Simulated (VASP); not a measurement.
# LiPb in VASP: further runs

Runs on LiPb. Level: r2SCAN. Tasks: single point, relaxation of the atoms.

Program: VASP 6.6.1. These are calculated values, not measurements. Logs are shortened: lines on timing, memory, paths and dates and some standing lists are left out, and cuts for length are marked.

**1. The cell of the first run**

The typed cell holds 2 atoms: a = 3.542 Å, b = 3.542 Å, c = 3.542 Å, α = 89.50°, β = 89.50°, γ = 89.50°.

**2. Single point, r2SCAN**

Input file POSCAR:

```
LiPb
1.0
    2.4935000004      1.4396228981      2.0626666688
   -2.4935000004      1.4396228981      2.0626666688
    0.0000000000     -2.8792457912      2.0626666723
Li Pb
1 1
Direct
    0.4908627298      0.5063598815      0.4989196660
   -0.0090218888      0.0065564708     -0.0008816645
```

Input file INCAR.step1:

```
SYSTEM = LiPb
ALGO     = Normal         ! electronic algorithm
EDIFF    = 1E-5           ! SCF threshold, eV
ENCUT    = 830            ! plane-wave cutoff, eV
GGA      = PE             ! functional
GGA_COMPAT= .FALSE.      
ISMEAR   = -1             ! smearing method
LASPH    = .TRUE.         ! aspherical terms in the spheres
LCHARG   = .FALSE.        ! write CHGCAR
LREAL    = .FALSE.        ! projectors in reciprocal space
LWAVE    = .TRUE.         ! write WAVECAR
NBANDS   = 16             ! bands
NELM     = 120            ! most SCF steps
PREC     = Accurate       ! precision mode
SIGMA    = 0.05           ! smearing width, eV
```

Input file INCAR.step2:

```
SYSTEM = LiPb
ALGO     = Normal         ! electronic algorithm
EDIFF    = 1E-6           ! SCF threshold, eV
ENCUT    = 830            ! plane-wave cutoff, eV
GGA_COMPAT= .FALSE.      
ISIF     = 2              ! what is computed and relaxed
ISMEAR   = -1             ! smearing method
ISTART   = 1            
LASPH    = .TRUE.         ! aspherical terms in the spheres
LCHARG   = .FALSE.        ! write CHGCAR
LMIXTAU  = .TRUE.       
LREAL    = .FALSE.        ! projectors in reciprocal space
LWAVE    = .FALSE.        ! write WAVECAR
METAGGA  = R2SCAN         ! meta-GGA
NBANDS   = 16             ! bands
NELM     = 120            ! most SCF steps
PREC     = Accurate       ! precision mode
SIGMA    = 0.05           ! smearing width, eV
```

Input file KPOINTS:

```
k-points
0
G
  6 6 6
  0 0 0
```

Potentials or basis: VASP PAW PBE potentials, release 64 (Li_sv, Pb_d).

On the command line:

```bash
$ cat potpaw_PBE.64/Li_sv/POTCAR potpaw_PBE.64/Pb_d/POTCAR > POTCAR
$ cp INCAR.step1 INCAR
$ mpirun -np 1 vasp_std > vasp.out
$ cp INCAR.step2 INCAR
$ mpirun -np 1 vasp_std > vasp.out
```

OUTCAR:

```text
SYSTEM = LiPb
   EDIFF = 1E-6
   ENCUT = 830
   ISIF = 2
   ISMEAR = -1
   ISTART = 1
   LASPH = .TRUE.
   LREAL = .FALSE.
   METAGGA = R2SCAN
   NELM = 120
   PREC = Accurate

 ion  position               nearest neighbor table
   1  0.491  0.506  0.499-   2 3.06   2 3.06   2 3.06   2 3.06   2 3.06   2 3.06   2 3.09   2 3.10

   2  0.991  0.007  0.999-   1 3.06   1 3.06   1 3.06   1 3.06   1 3.06   1 3.06   1 3.09   1 3.10

  LATTYP: Found a trigonal (rhomboedric) cell.
 ALAT       =     3.5418427587
 COS(alpha) =     0.0087340517

  Lattice vectors:

 A1 = (   2.4935000004,   1.4396228981,   2.0626666688)
 A2 = (  -2.4935000004,   1.4396228981,   2.0626666688)
 A3 = (   0.0000000000,  -2.8792457912,   2.0626666723)

Analysis of symmetry for initial positions (statically):
=====================================================================
 Subroutine PRICEL returns:
 Original cell was already a primitive cell.

 Routine SETGRP: Setting up the symmetry group for a
 trigonal (rhombohedral) supercell.

 Subroutine GETGRP returns: Found  2 space group operations
 (whereof  1 operations were pure point group operations)
 out of a pool of 12 trial point group operations.

The static configuration has the point symmetry C_1 .
 The point group associated with its full space group is C_1h.

Analysis of symmetry for dynamics (positions and initial velocities):
=====================================================================
 Subroutine PRICEL returns:
 Original cell was already a primitive cell.

 Routine SETGRP: Setting up the symmetry group for a
 trigonal (rhombohedral) supercell.

 Subroutine GETGRP returns: Found  2 space group operations
 (whereof  1 operations were pure point group operations)
 out of a pool of 12 trial point group operations.

The dynamic configuration has the point symmetry C_1 .
 The point group associated with its full space group is C_1h.

 Subroutine INISYM returns: Found  2 space group operations
 (whereof  1 operations are pure point group operations),
 and found     1 'primitive' translations

----------------------------------------------------------------------------------------

                                     Primitive cell

  volume of cell :      44.4261

  direct lattice vectors                    reciprocal lattice vectors
     2.493500000  1.439622898  2.062666669     0.200521355  0.115771059  0.161603102
    -2.493500000  1.439622898  2.062666669    -0.200521355  0.115771059  0.161603102
     0.000000000 -2.879245791  2.062666672     0.000000000 -0.231542117  0.161603103

  length of vectors
     3.541842759  3.541842759  3.541842759     0.282360257  0.282360257  0.282360257

  position of ions in fractional coordinates (direct lattice)
     0.490862730  0.506359882  0.498919666
     0.990978111  0.006556471  0.999118336

  ion indices of the primitive-cell ions
   primitive index   ion index
                 1           1
                 2           2

----------------------------------------------------------------------------------------

 KPOINTS: k-points

Automatic generation of k-mesh.
 Grid dimensions read from file:
 generate k-points for:    6    6    6

 Generating k-lattice:

  Cartesian coordinates                     Fractional coordinates (reciprocal lattice)
     0.033420226  0.019295176  0.026933850     0.166666667  0.000000000 -0.000000000
    -0.033420226  0.019295176  0.026933850     0.000000000  0.166666667 -0.000000000
     0.000000000 -0.038590353  0.026933850     0.000000000  0.000000000  0.166666667

  Length of vectors
     0.047060043  0.047060043  0.047060043

  Shift w.r.t. Gamma in fractional coordinates (k-lattice)
     0.000000000  0.000000000  0.000000000

 Subroutine IBZKPT returns following result:
 ===========================================

 Found     68 irreducible k-points:

 Following reciprocal coordinates:
            Coordinates               Weight
  0.000000  0.000000  0.000000      1.000000
  0.166667  0.000000  0.000000      2.000000
  0.000000  0.166667  0.000000      4.000000
  0.333333  0.000000 -0.000000      2.000000
  0.000000  0.333333 -0.000000      4.000000
  0.500000  0.000000  0.000000      1.000000
[... 16 lines left out ...]
  0.500000  0.333333  0.000000      4.000000
  0.000000  0.500000  0.333333      4.000000
 [... further k-points ...]
   k-points           NKPTS =     68   k-points in BZ     NKDIM =     68   number of bands    NBANDS=     16
   number of dos      NEDOS =    301   number of ions     NIONS =      2
   total plane-waves  NPLWV =  46656
   dimension x,y,z NGX =    36 NGY =   36 NGZ =   36
   dimension x,y,z NGXF=    72 NGYF=   72 NGZF=   72
   ions per type =               1   1
   NGX,Y,Z   is equivalent  to a cutoff of  16.90, 16.90, 16.90 a.u.
   NGXF,Y,Z  is equivalent  to a cutoff of  33.80, 33.80, 33.80 a.u.
 SYSTEM =  LiPb
   PREC   = accura    normal or accurate (medium, high low for compatibility)
   ISTART =      1    job   : 0-new  1-cont  2-samecut
   ICHARG =      0    charge: 1-file 2-atom 10-const
   ISPIN  =      1    spin polarized calculation?
   LNONCOLLINEAR =      F non collinear calculations
   LSORBIT =      F    spin-orbit coupling
   LASPH  =      T    aspherical Exc in radial PAW
   ENCUT  =  830.0 eV  61.00 Ry    7.81 a.u.   8.32  8.32  8.32*2*pi/ulx,y,z
   NELM   =    120;   NELMIN=  2; NELMDL=  0     # of ELM steps
   EDIFF  = 0.1E-05   stopping-criterion for ELM
   LREAL  =      F    real-space projection
   EDIFFG = 0.1E-04   stopping-criterion for IOM
   NSW    =      0    number of steps for IOM
   IBRION =     -1    ionic relax: 0-MD 1-quasi-New 2-CG
   NFREE  =      0    steps in history (QN), initial steepest desc. (CG)
   ISIF   =      2    stress and relaxation
   ISYM   =      2    0-nonsym 1-usesym 2-fastsym
   POTIM  = 0.5000    time-step for ionic-motion
   TEBEG  =    0.0;   TEEND  =   0.0 temperature during run
   PSTRESS=    0.0 pullay stress
   NELECT =      17.0000    total number of electrons
   NUPDOWN=      -1.0000    fix difference up-down
   EMIN   =  10.00;   EMAX   =-10.00  energy-range for DOS
   EFERMI =   0.00;   METHOD = LEGACY
   ISMEAR =    -1;   SIGMA  =   0.05  broadening in eV -4-tet -1-fermi 0-gaus
   EFERMI_NEDOS =   21; number of points for ismear=-14 and -15
   IALGO  =     38    algorithm
   IMIX   =      4    mixing-type and parameters
     AMIX     =   0.40;   BMIX     =  1.00
     AMIX_MAG =   1.60;   BMIX_MAG =  1.00
  volume/ion in A,a.u.               =      22.21       149.90
  Fermi-wavevector in a.u.,A,eV,Ry     =   1.188534  2.246004 19.219772  1.412613
  Thomas-Fermi vector in A             =   2.324662
   LORBIT       =      0    0 simple, 1 ext, 2 COOP (PROOUT), +10 PAW based schemes
   METAGGA = R2SCAN    functional components
   LHFCALC =     F    Hartree Fock is set to
   AEXX    =    0.0000 exact exchange contribution
   IVDW    =     0    specifies the selected vdW correction
   LEPSILON=     F    determine dielectric tensor
   LRPA    =     F    only Hartree local field effects (RPA)
 non-spin polarized calculation
  energy-cutoff  :      830.00
  volume of cell :       44.43
 maximum number of plane-waves:      2445
 NGX is ok and might be reduce to    36
   NGX = 17   NGY = 17   NGZ = 17

 number of electron      16.9999999 magnetization

 Free energy of the ion-electron system (eV)
  ---------------------------------------------------
  ext. energy  EPLUGINS =         0.00000000
  ---------------------------------------------------
  free energy    TOTEN  =       -59.36802886 eV

  energy without entropy =      -59.36021738  energy(sigma->0) =      -59.36412312

 E-fermi :   5.6816     XC(G=0): -10.1681

 val. band max:        5.6796287852   @ k =   0.3333   0.5000   0.3333
 cond. band min:       5.7039772536   @ k =  -0.1667   0.1667   0.0000
 fundamental gap:      0.0243484684
 Fermi energy:         5.6815877573

 k-point     1 :       0.0000    0.0000    0.0000
  band No.  band energies     occupation
      1     -43.0708      2.00000
      2     -11.9836      2.00000
      3     -11.9836      2.00000
      4     -11.7206      2.00000
      5     -11.7206      2.00000
      6     -11.7156      2.00000
[... 8 lines left out ...]
     15      19.4671      0.00000
     16      19.4674      0.00000

 k-point     2 :       0.1667    0.0000    0.0000
  band No.  band energies     occupation
      1     -43.0705      2.00000
      2     -11.9795      2.00000
      3     -11.9244      2.00000
      4     -11.7422      2.00000
      5     -11.7389      2.00000
      6     -11.7169      2.00000
[... 8 lines left out ...]
     15      17.6986      0.00000
     16      18.4221      0.00000

 k-point     3 :       0.0000    0.1667    0.0000
  band No.  band energies     occupation
      1     -43.0705      2.00000
      2     -11.9795      2.00000
      3     -11.9244      2.00000
      4     -11.7422      2.00000
      5     -11.7389      2.00000
      6     -11.7169      2.00000
[... 8 lines left out ...]
     15      17.6987      0.00000
     16      18.4219      0.00000

 k-point     4 :       0.3333    0.0000   -0.0000
  band No.  band energies     occupation
      1     -43.0699      2.00000
      2     -11.9714      2.00000
      3     -11.8079      2.00000
      4     -11.7848      2.00000
      5     -11.7808      2.00000
      6     -11.7133      2.00000
[... 8 lines left out ...]
     15      16.5896      0.00000
     16      16.8488      0.00000
[... 324 lines left out ...]
 k-point    22 :       0.0000    0.3333    0.3333
  band No.  band energies     occupation
      1     -43.0691      2.00000
      2     -11.8866      2.00000
      3     -11.8613      2.00000
      4     -11.7752      2.00000
      5     -11.7747      2.00000
      6     -11.6902      2.00000
[... 8 lines left out ...]
     15      18.5276      0.00000
     16      18.9313      0.00000

 k-point    23 :       0.5000    0.3333    0.0000
  band No.  band energies     occupation
      1     -43.0689      2.00000
      2     -11.8877      2.00000
      3     -11.8731      2.00000
      4     -11.7953      2.00000
      5     -11.7723      2.00000
      6     -11.6357      2.00000
[... 8 lines left out ...]
     15      18.5375      0.00000
     16      19.1213      0.00000

 k-point    24 :       0.0000    0.5000    0.3333
  band No.  band energies     occupation
      1     -43.0689      2.00000
      2     -11.8877      2.00000
      3     -11.8732      2.00000
      4     -11.7953      2.00000
      5     -11.7723      2.00000
      6     -11.6357      2.00000
[... 8 lines left out ...]
     15      18.5374      0.00000
     16      19.1213      0.00000

 [... further k-points ...]
[... 5 lines left out ...]
  --------------------------------------------------------------------------------------
  -------------------------------------------------------------------------------------
  Total       -0.0247476     -0.0240229     -0.1618056     -0.0006275     -0.0000322     -0.0000559
  in kB       -0.8924925     -0.8663601     -5.8353340     -0.0226313     -0.0011623     -0.0020162
  external PRESSURE =      -2.5313956 kB  Pullay stress =       0.0000000 kB

 VOLUME and BASIS-vectors are now :
 -----------------------------------------------------------------------------
  energy-cutoff  :      830.00
  volume of cell :       44.43
      direct lattice vectors                 reciprocal lattice vectors
     2.493500000  1.439622898  2.062666669     0.200521355  0.115771059  0.161603102
    -2.493500000  1.439622898  2.062666669    -0.200521355  0.115771059  0.161603102
     0.000000000 -2.879245791  2.062666672     0.000000000 -0.231542117  0.161603103

 POSITION                                       TOTAL-FORCE (eV/Angst)
 -----------------------------------------------------------------------------------
     -0.03864     -0.00089      3.08604        -0.004675     -0.002699     -0.000951
      2.45466     -1.44063      4.11843         0.004675      0.002699      0.000951
 -----------------------------------------------------------------------------------
    total drift:                               -0.011051     -0.001817     -0.004483

  FREE ENERGIE OF THE ION-ELECTRON SYSTEM (eV)
  ---------------------------------------------------
  free  energy   TOTEN  =       -59.3680288609 eV

  energy  without entropy=      -59.3602173768  energy(sigma->0) =      -59.36412312
```

Run time: 1.9 min. Hardware: 1 thread of Intel Xeon 6975P-C (Granite Rapids), shared host; peak memory 0.27 GiB.

Results:

* Free energy: -59.3680 eV
* Pressure: -0.3 GPa
* Largest force: 0.005 eV/Å
* Band gap on the k mesh: zero (an odd number of electrons rules out a gap without spin polarisation)

Forces on the atoms (eV/Å):
```
Li  -0.005 -0.003 -0.001
Pb   0.005  0.003  0.001
```

Caveat: the PAW data sets were made with another functional, which shifts forces and pressure a little; spin-orbit coupling is left out, which moves the levels of the heavy elements.

**3. Relaxation of the atoms, r2SCAN**

Input file POSCAR:

```
LiPb
1.0
    2.4935000000      1.4396229000      2.0626666700
   -2.4935000000      1.4396229000      2.0626666700
    0.0000000000     -2.8792457900      2.0626666700
Li Pb
1 1
Direct
    0.5000000000      0.5000000000      0.5000000000
    0.0000000000      0.0000000000      0.0000000000
```

Input file INCAR.step1:

```
ALGO = Normal
EDIFF = 1E-5
EDIFFG = -0.01
ENCUT = 720
GGA = PE
GGA_COMPAT = F
IBRION = 2
ISMEAR = -1
LASPH = T
LCHARG = F
LREAL = F
LWAVE = T
NELM = 120
NELMIN = 4
NSW = 100
PREC = Accurate
SIGMA = 0.05
```

Input file INCAR.step2:

```
ALGO = Normal
EDIFF = 1E-7
EDIFFG = -0.02
ENCUT = 720
GGA_COMPAT = F
IBRION = 2
ISIF = 2
ISMEAR = -1
ISTART = 1
LASPH = T
LCHARG = F
LMIXTAU = T
LREAL = F
LWAVE = F
METAGGA = R2SCAN
NELM = 120
NELMIN = 4
NSW = 80
PREC = Accurate
SIGMA = 0.05
```

Input file KPOINTS:

```
k-points
0
Gamma
  6 6 6
```

Potentials or basis: VASP PAW PBE potentials, release 64 (Li_sv, Pb_d).

On the command line:

```bash
$ cat potpaw_PBE.64/Li_sv/POTCAR potpaw_PBE.64/Pb_d/POTCAR > POTCAR
$ cp INCAR.step1 INCAR
$ mpirun -np 1 vasp_std > vasp.out
$ cp INCAR.step2 INCAR
$ mpirun -np 1 vasp_std > vasp.out
```

Wall time 32 s (1 thread of Intel Xeon 6975P-C (Granite Rapids), shared host); peak memory 0.2 GiB.

Results (log left out):

```
Free energy             : -59.3681 eV
Pressure after relaxing : -0.2 GPa
Band gap on the k mesh  : zero (an odd number of electrons rules out a gap without spin polarisation)
```

Stress tensor (GPa, compression positive):
```
 0.01  0.00  0.00
 0.00  0.01  0.00
 0.00  0.00 -0.56
```

Final structure:
```
Li Pb
1.0
     2.49350    1.43962    2.06267
    -2.49350    1.43962    2.06267
     0.00000   -2.87925    2.06267
Li Pb
1 1
Direct
  0.50000 0.50000 0.50000
  0.00000 0.00000 0.00000
```

Levels at points of the mesh, in eV from the Fermi level:
```
           k point  band 6  band 7  band 8  band 9  band 10  band 11
(0.00, 0.00, 0.00)  -17.40  -11.24    2.20    2.20     2.31     6.11
(0.50, 0.00, 0.00)  -17.39   -9.61   -4.39    4.57     4.63     6.44
(0.50, 0.50, 0.00)  -17.26   -7.78   -3.18   -3.12     2.48     6.57
(0.50, 0.50, 0.50)  -17.26   -6.07   -1.00   -0.90    -0.90     2.58
```

Caveat: the relaxation stopped at its first step, so nothing moved; the PAW data sets were made with another functional, which shifts forces and pressure a little; spin-orbit coupling is left out, which moves the levels of the heavy elements.
